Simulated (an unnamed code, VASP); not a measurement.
**GeS: VASP beside the unnamed code**

Aim: how closely do two programs agree when they are given the same cell, functional and k mesh?

Calculated with the unnamed code; plane waves, with VASP 6.6.1 beside it; band structure at LDA, band structure at PBEsol and band structure at PBE, spin-orbit coupling.

## (1) Starting point

Symmetry: Pnma, No. 62, orthorhombic system. The conventional cell has a = 10.481 Å, b = 3.646 Å, c = 4.299 Å, α = 90.00°, β = 90.00°, γ = 90.00°. Nearest to Ge lie 3 S at 2.44 to 2.45 Å. Nearest to S lie 3 Ge at 2.44 to 2.45 Å. Farther neighbours and most contacts between anions are not listed.

Structure file:

```xyz
8
Lattice="10.4810 0.0000 0.0000 0.0000 3.6460 0.0000 0.0000 0.0000 4.2990" Properties=species:S:1:pos:R:3 pbc="T T T"
Ge    1.2797    0.9115    0.5490
Ge    3.9608    2.7345    2.6985
Ge    6.5202    0.9115    1.6005
Ge    9.2013    2.7345    3.7500
S     8.9036    0.9115    2.1594
S     6.8179    2.7345    0.0099
S     3.6631    0.9115    4.2891
S     1.5774    2.7345    2.1396
```

## (2) VASP: band structure, LDA

The same path points are solved in both programs, so levels can be compared one by one.

Lines of VASP's logs that name or quote its potential files are left out.

INCAR reads:

```
SYSTEM = GeS
PREC = Accurate
ENCUT = 410
EDIFF = 1E-06
NELM = 100
ISMEAR = 0
SIGMA = 0.02
LREAL = .FALSE.
ALGO = Normal
GGA = CA
NBANDS = 61
LORBIT = 11
LWAVE = .FALSE.
LCHARG = .FALSE.
KPAR = 2
NCORE = 4
```

POSCAR reads:

```
GeS
1.0
   10.4810000000      0.0000000000      0.0000000000
    0.0000000000      3.6460000000      0.0000000000
    0.0000000000      0.0000000000      4.2990000000
Ge S
4 4
Direct
    0.1221000000      0.2500000000      0.1277000000
    0.3779000000      0.7500000000      0.6277000000
    0.6221000000      0.2500000000      0.3723000000
    0.8779000000      0.7500000000      0.8723000000
    0.8495000000      0.2500000000      0.5023000000
    0.6505000000      0.7500000000      0.0023000000
    0.3495000000      0.2500000000      0.9977000000
    0.1505000000      0.7500000000      0.4977000000
```

KPOINTS reads:

```
Automatic mesh
0
Gamma
2 4 3
0 0 0
```

KPOINTS_OPT reads:

```
Line mode
12
Line-mode
Reciprocal
  0.00000000   0.00000000   0.00000000 GAMMA
  0.00000000   0.50000000   0.00000000 X

  0.00000000   0.50000000   0.00000000 X
  0.00000000   0.50000000   0.50000000 S

  0.00000000   0.50000000   0.50000000 S
  0.00000000   0.00000000   0.50000000 Y

  0.00000000   0.00000000   0.50000000 Y
  0.00000000   0.00000000   0.00000000 GAMMA

  0.00000000   0.00000000   0.00000000 GAMMA
  0.50000000   0.00000000   0.00000000 Z

  0.50000000   0.00000000   0.00000000 Z
  0.50000000   0.50000000   0.00000000 U

  0.50000000   0.50000000   0.00000000 U
  0.50000000   0.50000000   0.50000000 R

  0.50000000   0.50000000   0.50000000 R
  0.50000000   0.00000000   0.50000000 T

  0.50000000   0.00000000   0.50000000 T
  0.50000000   0.00000000   0.00000000 Z

  0.00000000   0.00000000   0.50000000 Y
  0.50000000   0.00000000   0.50000000 T

  0.50000000   0.50000000   0.00000000 U
  0.00000000   0.50000000   0.00000000 X

  0.00000000   0.50000000   0.50000000 S
  0.50000000   0.50000000   0.50000000 R
```

PAW data sets: Ge_d and S (PBE family, release 64).

Started as:

```console
$ mpirun -np 8 vasp_std
```

Numbers of over 12 decimals in the logs are rounded to 6 here.

Log:

```text
[banner, memory and clock lines left out]
running    8 mpi-ranks, on    1 nodes
 distrk:  each k-point on    4 cores,    2 groups
 distr:  one band on    4 cores,    1 groups

 POSCAR found type information on POSCAR GeS
 POSCAR found :  2 types and       8 ions
|                                                                             |
|               ----> ADVICE to this user running VASP <----                  |
|                                                                             |
|     You enforced a specific xc type in the INCAR file but a different       |
|     [... a line on the potential file left out ...]
|     I HOPE YOU KNOW WHAT YOU ARE DOING!                                     |
|                                                                             |

 LDA part: xc-table for (Slater(with rela. corr.)+CA(PZ))
 , standard interpolation
 POSCAR, INCAR and KPOINTS ok, starting setup
 FFT: planning ... GRIDC
 FFT: planning ... GRID_SOFT
 FFT: planning ... GRID
 WAVECAR not read
 entering main loop
       N       E                     dE             d eps       ncg     rms          rms(c)
DAV:   1     0.845354114569E+03    0.84535E+03   -0.29389E+04  1973   0.258E+03
DAV:   2     0.132077738356E+03   -0.71328E+03   -0.65612E+03  1464   0.773E+02
DAV:   3    -0.294620067064E+02   -0.16154E+03   -0.15389E+03  1655   0.183E+02
DAV:   4    -0.422777827309E+02   -0.12816E+02   -0.12627E+02  1792   0.589E+01
DAV:   5    -0.426593363397E+02   -0.38155E+00   -0.38093E+00  1704   0.110E+01    0.119E+01
DAV:   6    -0.419901441991E+02    0.66919E+00   -0.75948E-01  2026   0.553E+00    0.772E+00
DAV:   7    -0.419480063842E+02    0.42138E-01   -0.47636E-01  1880   0.234E+00    0.141E+00
DAV:   8    -0.419394311991E+02    0.85752E-02   -0.43568E-02  1972   0.138E+00    0.501E-01
DAV:   9    -0.419391894239E+02    0.24178E-03   -0.62355E-03  1688   0.347E-01    0.181E-01
DAV:  10    -0.419391852404E+02    0.41835E-05   -0.46316E-04  1788   0.102E-01    0.612E-02
DAV:  11    -0.419391931807E+02   -0.79403E-05   -0.53225E-05  1712   0.331E-02    0.247E-02
DAV:  12    -0.419391910232E+02    0.21575E-05   -0.69858E-06  1585   0.126E-02    0.103E-02
DAV:  13    -0.419391911602E+02   -0.13706E-06   -0.11192E-06  1032   0.665E-03
   1 F= -.41939191E+02 E0= -.41939191E+02  d E =-.790051E-25
 Start KPOINTS_OPT (optional k-point list driver)
k-point batch [1-12\144]
       N       E                     dE             ncg
DAV:   1     0.793543688565E+03   -0.11778E+05     1981
DAV:   2    -0.774371817839E+04   -0.85373E+04     1464
DAV:   3    -0.966093138182E+04   -0.19172E+04     1612
DAV:   4    -0.981400455336E+04   -0.15307E+03     1816
DAV:   5    -0.981853022666E+04   -0.45257E+01     1656
DAV:   6    -0.981869307882E+04   -0.16285E+00     1825
DAV:   7    -0.981870040109E+04   -0.73223E-02     1704
DAV:   8    -0.981870085104E+04   -0.44994E-03     1897
DAV:   9    -0.981870087596E+04   -0.24927E-04     1544
DAV:  10    -0.981870087740E+04   -0.14355E-05     1153
DAV:  11    -0.981870087761E+04   -0.21277E-06      968
[...]
k-point batch [133-144\144]
       N       E                     dE             ncg
DAV:   1     0.740232374701E+03   -0.29553E+05     1975
DAV:   2    -0.803632685341E+04   -0.87766E+04     1464
DAV:   3    -0.994790807167E+04   -0.19116E+04     1700
DAV:   4    -0.100907970490E+05   -0.14289E+03     1824
DAV:   5    -0.100948487681E+05   -0.40517E+01     1648
DAV:   6    -0.100949908182E+05   -0.14205E+00     1752
DAV:   7    -0.100949978973E+05   -0.70791E-02     1664
DAV:   8    -0.100949983276E+05   -0.43033E-03     1801
DAV:   9    -0.100949983524E+05   -0.24769E-04     1600
DAV:  10    -0.100949983538E+05   -0.14057E-05     1116
DAV:  11    -0.100949983540E+05   -0.23843E-06      960
```

From OUTCAR (step 2):

```text
ion  position               nearest neighbor table
   1  0.122  0.250  0.128-   8 2.44   8 2.44   7 2.45
   2  0.378  0.750  0.628-   7 2.44   7 2.44   8 2.45
   3  0.622  0.250  0.372-   6 2.44   6 2.44   5 2.45
   4  0.878  0.750  0.872-   5 2.44   5 2.44   6 2.45
   5  0.849  0.250  0.502-   4 2.44   4 2.44   3 2.45
   6  0.651  0.750  0.002-   3 2.44   3 2.44   4 2.45
   7  0.349  0.250  0.998-   2 2.44   2 2.44   1 2.45
   8  0.151  0.750  0.498-   1 2.44   1 2.44   2 2.45

  LATTYP: Found a simple orthorhombic cell.
 ALAT       =     3.6460000000
 B/A-ratio  =     1.1791003840
 C/A-ratio  =     2.8746571585

 Subroutine GETGRP returns: Found  8 space group operations
 (whereof  2 operations were pure point group operations)

The static configuration has the point symmetry S_2 .
 The point group associated with its full space group is D_2h.

 Found     12 irreducible k-points:

   k-points           NKPTS =     12   k-points in BZ     NKDIM =     12   number of bands    NBANDS=     61

   dimension x,y,z NGX =    70 NGY =   24 NGZ =   28
   dimension x,y,z NGXF=   140 NGYF=   48 NGZF=   56

   ENCUT  =  410.0 eV  30.13 Ry    5.49 a.u.  17.30  6.02  7.10*2*pi/ulx,y,z

   NELECT =      80.0000    total number of electrons

 k-points in reciprocal lattice and weights: Automatic mesh
   0.00000000  0.00000000  0.00000000       0.042
   0.50000000  0.00000000  0.00000000       0.042
   0.00000000  0.25000000  0.00000000       0.083
   0.50000000  0.25000000  0.00000000       0.083
   0.00000000  0.50000000  0.00000000       0.042
   0.50000000  0.50000000  0.00000000       0.042
   0.00000000  0.00000000  0.33333333       0.083
   0.50000000  0.00000000  0.33333333       0.083
   0.00000000  0.25000000  0.33333333       0.167
   0.50000000  0.25000000  0.33333333       0.167
   0.00000000  0.50000000  0.33333333       0.083
   0.50000000  0.50000000  0.33333333       0.083

 average (electrostatic) potential at core
       1 -73.6094       2 -73.6094       3 -73.6094       4 -73.6094       5 -86.5823
       6 -86.5823       7 -86.5823       8 -86.5823

 E-fermi :   4.8657

 k-point     1 :       0.0000    0.0000    0.0000
  band No.  band energies     occupation
    ...
     36       2.6752      2.00000
     37       3.0938      2.00000
     38       3.8655      2.00000
     39       3.8916      2.00000
     40       4.7241      2.00000
     41       5.7509      0.00000
     42       7.2213      0.00000
     43       7.4102      0.00000
     44       7.6732      0.00000
     45       7.8137      0.00000
    ...

 k-point     2 :       0.5000    0.0000    0.0000
  band No.  band energies     occupation
    ...
     36       2.6276      2.00000
     37       2.8490      2.00000
     38       2.8490      2.00000
     39       4.3670      2.00000
     40       4.3670      2.00000
     41       7.0458      0.00000
     42       7.0458      0.00000
     43       7.2757      0.00000
     44       7.2757      0.00000
     45       8.5305      0.00000
    ...

 k-point     3 :       0.0000    0.2500    0.0000
  band No.  band energies     occupation
    ...
     36       2.6585      2.00000
     37       2.8786      2.00000
     38       3.9397      2.00000
     39       4.1214      2.00000
     40       4.3692      2.00000
     41       6.1878      0.00000
     42       6.2033      0.00000
     43       6.9819      0.00000
     44       7.6654      0.00000
     45       7.6900      0.00000
    ...

  Total       -2.5879000     -2.1719819     -3.2668318      0.0000000      0.0000000      0.0000000
  in kB      -25.2389481    -21.1826340    -31.8603493      0.0000000      0.0000000      0.0000000
  external PRESSURE =     -26.0939771 kB  Pullay stress =       0.0000000 kB

  energy-cutoff  :      410.00
  volume of cell :      164.28
      direct lattice vectors                 reciprocal lattice vectors
    10.481000000  0.000000000  0.000000000     0.095410743  0.000000000  0.000000000
     0.000000000  3.646000000  0.000000000     0.000000000  0.274273176  0.000000000
     0.000000000  0.000000000  4.299000000     0.000000000  0.000000000  0.232612235

 POSITION                                       TOTAL-FORCE (eV/Angst)
 -----------------------------------------------------------------------------------
      1.27973      0.91150      0.54898        -0.001832     -0.000000      0.036116
      3.96077      2.73450      2.69848         0.001832      0.000000      0.036116
      6.52023      0.91150      1.60052        -0.001832     -0.000000     -0.036116
      9.20127      2.73450      3.75002         0.001832     -0.000000     -0.036116
      8.90361      0.91150      2.15939         0.051251      0.000000      0.028560
      6.81789      2.73450      0.00989        -0.051251     -0.000000      0.028560
      3.66311      0.91150      4.28911         0.051251     -0.000000     -0.028560
      1.57739      2.73450      2.13961        -0.051251      0.000000     -0.028560
 -----------------------------------------------------------------------------------
    total drift:                                0.000000     -0.000000     -0.000000

  FREE ENERGIE OF THE ION-ELECTRON SYSTEM (eV)
  ---------------------------------------------------
  free  energy   TOTEN  =       -41.9391911602 eV

  energy  without entropy=      -41.9391911602  energy(sigma->0) =      -41.93919116

 total charge
# of ion       s       p       d       tot
------------------------------------------
    1        1.300   0.818  10.043  12.161
    2        1.300   0.818  10.043  12.161
    3        1.300   0.818  10.043  12.161
    4        1.300   0.818  10.043  12.161
    5        1.345   2.308   0.000   3.654
    6        1.345   2.308   0.000   3.654
    7        1.345   2.308   0.000   3.654
    8        1.345   2.308   0.000   3.654
--------------------------------------------------
tot         10.580  12.505  40.174  63.259

[... 3 further parts left out ...]
```

Spin-orbit coupling is off here; it would split degenerate levels, and it lifts a valence top of Ge p states by about 0.1 eV. The PAW data sets were made with PBE, though LDA sets exist; this is a small mismatch. At this level the cell is under a tension of 2.6 GPa, so at these settings it is away from equilibrium.

## (3) the unnamed code: band structure, LDA

The unnamed code runs on its default PAW (the set named soft_2) files.

The same cell, functional (in two slightly different forms), mesh and smearing now go to the unnamed code, which takes its cutoff from its data sets.

input.yaml reads:

```yaml
crystal:
  lattice:
    - [10.481, 0.0, 0.0]
    - [0.0, 3.646, 0.0]
    - [0.0, 0.0, 4.299]
  atoms:
    - { symbol: Ge, position: [0.1221, 0.25, 0.1277] }
    - { symbol: Ge, position: [0.3779, 0.75, 0.6277] }
    - { symbol: Ge, position: [0.6221, 0.25, 0.3723] }
    - { symbol: Ge, position: [0.8779, 0.75, 0.8723] }
    - { symbol: S, position: [0.8495, 0.25, 0.5023] }
    - { symbol: S, position: [0.6505, 0.75, 0.0023] }
    - { symbol: S, position: [0.3495, 0.25, 0.9977] }
    - { symbol: S, position: [0.1505, 0.75, 0.4977] }
hamiltonian:
  xc: lda
  pseudopotentials: { kind: paw }
kpoints:
  mp_grid: { grid: [2, 4, 3] }
  band_path:
    path:
      - [0.0, 0.0, 0.0]
      - [0.0, 0.18182, 0.0]
      - [0.0, 0.40909, 0.0]
      - [0.0, 0.5, 0.09091]
      - [0.0, 0.5, 0.31818]
      - [0.0, 0.5, 0.5]
      - [0.0, 0.27273, 0.5]
      - [0.0, 0.04545, 0.5]
      - [0.0, 0.0, 0.36364]
      - [0.0, 0.0, 0.13636]
      - [0.04545, 0.0, 0.0]
      - [0.27273, 0.0, 0.0]
      - [0.5, 0.0, 0.0]
      - [0.5, 0.18182, 0.0]
      - [0.5, 0.40909, 0.0]
      - [0.5, 0.5, 0.04545]
      - [0.5, 0.5, 0.27273]
      - [0.5, 0.5, 0.5]
      - [0.5, 0.31818, 0.5]
      - [0.5, 0.09091, 0.5]
      - [0.5, 0.0, 0.40909]
      - [0.5, 0.0, 0.18182]
      - [0.0, 0.0, 0.5]
      - [0.22727, 0.0, 0.5]
      - [0.45455, 0.0, 0.5]
      - [0.36364, 0.5, 0.0]
      - [0.13636, 0.5, 0.0]
      - [0.04545, 0.5, 0.5]
      - [0.27273, 0.5, 0.5]
      - [0.5, 0.5, 0.5]
    npoints: 1
scf:
  occupations: { method: gaussian, width: 0.02 }
  n_extra_bands: 10
output:
  forces: true
  stress: true
  eigenvalues: true
```

Started as:

```console
$ dft run input.yaml --threads 4 --pin off --max-ram 9216MiB --backend cpu --events-out ev --progress --plain --runs-dir out
```

Log:

```text
scf.n_extra_bands = 10 over 40 filled bands (N_el = 80.0): the run solves 50 bands
Engine: dft, aarch64-unknown-linux-gnu
Pseudopotentials: kind: paw
Pseudopotential: Ge, paw, valence charge 14, recommended cutoff 420 eV (normal), Ge.paw
Pseudopotential: S, paw, valence charge 6, recommended cutoff 420 eV (normal), S.paw
Functional definition: SPW92
  exchange = slater_x
  correlation = pw_c
Crystal: 8 atoms, lattice volume = 164.281 Å³
Basis set: ecut = 420 eV, 3225 PW (Γ)
Bands: 50, of which v1, the nominal top of the filled ones, is band 40 counted from 1 (39 counted from 0)
Symmetry: 8 space group operations
Space group: Pnma (ITA 62), of the structure as read, at distance tolerance 5.5e-5 Å
k-points: 12 of 24
Non-local potential: Ge, projectors of the file, l = 0: 2, l = 1: 2, l = 2: 3, l = 3: 1
Non-local potential: S, projectors of the file, l = 0: 2, l = 1: 2, l = 2: 2
PAW form: soft (Blöchl's): semilocal exchange-correlation on the pseudo side does not see the compensation charge
PAW frozen core: Ge, regenerated for the run's functional, and the local potential with it (the file was generated under x = pbe(κ = 0.804, μ = 0.219515), c = pbe(β = 0.066725))
PAW frozen core: S, regenerated for the run's functional, and the local potential with it (the file was generated under x = pbe(κ = 0.804, μ = 0.219515), c = pbe(β = 0.066725))
PAW one-centre angular grid: Ge, 590 points (default); XC on 64 Gauss nodes
PAW one-centre angular grid: S, 110 points (default); XC on 64 Gauss nodes
Initial density: superposition of atomic densities (neutral atoms: chi_scale 0, normalization atom), corrected by the library's trained network
Initial wavefunctions: pseudopotential atomic-orbital guess
Functional: x = slater, c = lda
SCF iter   1: F=—  HF=-20343.313630 eV  |F-HF|=—  |Δ(HF+E_count)|=         —  Δρ=6.30e-3  dr2=9.28e-2  ethr=1.77e-3  ⟨swp⟩=6.5  Hψ=2290  notcnv=0  defer=2
preconditioner: auto → Resta (q_TF=auto, 2.420 Å⁻¹)  ε∞=3.0  [insulator: Δε(μ)=0.962 eV  Ē_g=18.550 eV  σ=0.020 eV  W_gap=1.00  n_scr=44 (ndim 8)  ℏωp=25.9 eV  f_vac=0.000  D(μ)=0.00/eV (n_scr^D=0)  ε∞_Penn≈3.0]
SCF iter   2: F=—  HF=-20343.291799 eV  |F-HF|=—  |Δ(HF+E_count)|=   2.18e-2  Δρ=3.41e-3  dr2=2.76e-2  ethr=1.16e-4  ⟨swp⟩=1.8  Hψ=727  notcnv=0  defer=32
SCF iter   3: F=—  HF=-20343.284195 eV  |F-HF|=—  |Δ(HF+E_count)|=   7.60e-3  Δρ=5.86e-4  dr2=3.63e-4  ethr=3.45e-5  ⟨swp⟩=2.6  Hψ=855  notcnv=0  defer=37
SCF iter   4: F=—  HF=-20343.283704 eV  |F-HF|=—  |Δ(HF+E_count)|=   4.91e-4  Δρ=1.83e-4  dr2=3.48e-5  ethr=4.53e-7  ⟨swp⟩=2.0  Hψ=1043  notcnv=0  defer=37
SCF iter   5: F=—  HF=-20343.283700 eV  |F-HF|=—  |Δ(HF+E_count)|=   4.24e-6  Δρ=3.06e-5  dr2=1.33e-6  ethr=4.35e-8  ⟨swp⟩=2.0  Hψ=1043  notcnv=0  defer=37
SCF iter   6: F=-20343.283700 eV  HF=-20343.283700 eV  |F-HF|=7.46e-10  |Δ(HF+E_count)|=   5.14e-8  Δρ=7.74e-6  dr2=8.23e-8  ethr=1.25e-10  ⟨swp⟩=9.0  Hψ=2440  notcnv=0
SCF 1 converged in 6 iterations: F = -20343.283700 eV  dr2 = 8.23e-8
  greatest PAW one-centre occupation: 0.999 electrons in one spin orbital (limit 2), on the Ge atom at site 3 (counted from 0), in its partial waves of l = 2
NSCF: frozen V_eff on 30 k-points
SCF converged after 6 iterations
Free energy (F): -20343.283700 eV
Harris-Foulkes:  -20343.283700 eV  (|F-HF|=7.46e-10)
Internal energy: -20343.283700 eV  (E = F + TS)
E sigma→0 (E₀):  -20343.283700 eV
Fermi energy:    7.799806 eV
--- Per-component energies (eV) ---
  E_band       = -625.283157
  E_kinetic    = 867.355959
  E_local      = -10284.955297  (includes V_loc(G=0)·N_el)
  E_nonlocal   = 1788.083691
  E_hartree    = 4434.126377
  E_xc         = -684.588695
  E_vxc        = -609.183663  (∫ρ·V_xc dr)
  E_paw        = -10021.476557  (= ΣΔE_a)
  E_vpaw       = -1254.846873  (= ΣTr[D̂ρ^β])
  E_aug_tail   = 0.001265  (compensation charges beyond the density's cutoff)
  E_ewald      = -6450.076537
  E_core_change = 8.246095  (= ΣΔE_core)
  E_smearing   = -0.000000  (= −TS)
  E_closure    = 0.000000  (closes the sum)
  Σ components = -20343.283700   (vs F -20343.283700, Δ=0.00e0)
--- Forces (eV/Å), atoms counted from 1 ---
  atom   1  Ge     0.02711818    -0.00000000     0.05957782
  atom   2  Ge    -0.02711818    -0.00000000     0.05957782
  atom   3  Ge     0.02711818     0.00000000    -0.05957782
  atom   4  Ge    -0.02711818     0.00000000    -0.05957782
  atom   5  S      0.03698759    -0.00000000     0.04897332
  atom   6  S     -0.03698759    -0.00000000     0.04897332
  atom   7  S      0.03698759     0.00000000    -0.04897332
  atom   8  S     -0.03698759     0.00000000    -0.04897332
  max |Σ_I F_I| component: 2.08e-17 eV/Å
--- Stress (GPa, compression-positive) ---
       -2.496124       0.000000      -0.000000
        0.000000      -2.086534      -0.000000
       -0.000000      -0.000000      -3.179939
  P = ⅓ Tr σ = -2.5875 GPa (-25.875 kbar)
--- Band table (eV; the first three rows and the last of 12) ---
  k-point 0: bands = [... 36 lower, 5.6685, 6.4217, 6.4563, 7.2833, 8.3163, 9.7799, 9.9670, 10.2349, ... 6 higher]
  k-point 1: bands = [... 36 lower, 5.6927, 6.8242, 6.8634, 7.2468, 8.7494, 9.0912, 9.3162, 9.7794, ... 6 higher]
  k-point 2: bands = [... 36 lower, 5.4491, 6.5036, 6.6774, 6.9182, 8.7473, 8.7667, 9.5415, 10.2235, ... 6 higher]
  k-point 11: bands = [... 36 lower, 5.7941, 5.7941, 5.7941, 5.7941, 10.1721, 10.1721, 10.1721, 10.1721, ... 6 higher]
```

Wall time 3.3 s (4 threads of Arm Neoverse V1, shared host); peak memory 0.5 GiB.

(Part 1 of 3 ends here.)

[Lines on the potential files, build, host, timing and source positions are cut from VASP's logs without a mark.]

[Logs are printed without paths, hosts, clocks, repeated set-up lines and the standing remarks that a program may print on its own settings, such as how far it seeks lower states.]

[Hosts, paths, dates, database ids (printed as entryN), source tags and the programs' standing remarks are cut or masked in the printed files.]

[VASP's PBE data sets in a run with another functional are called a small mismatch above; for pressures it isn't always small: they can move by 1 GPa and more.]
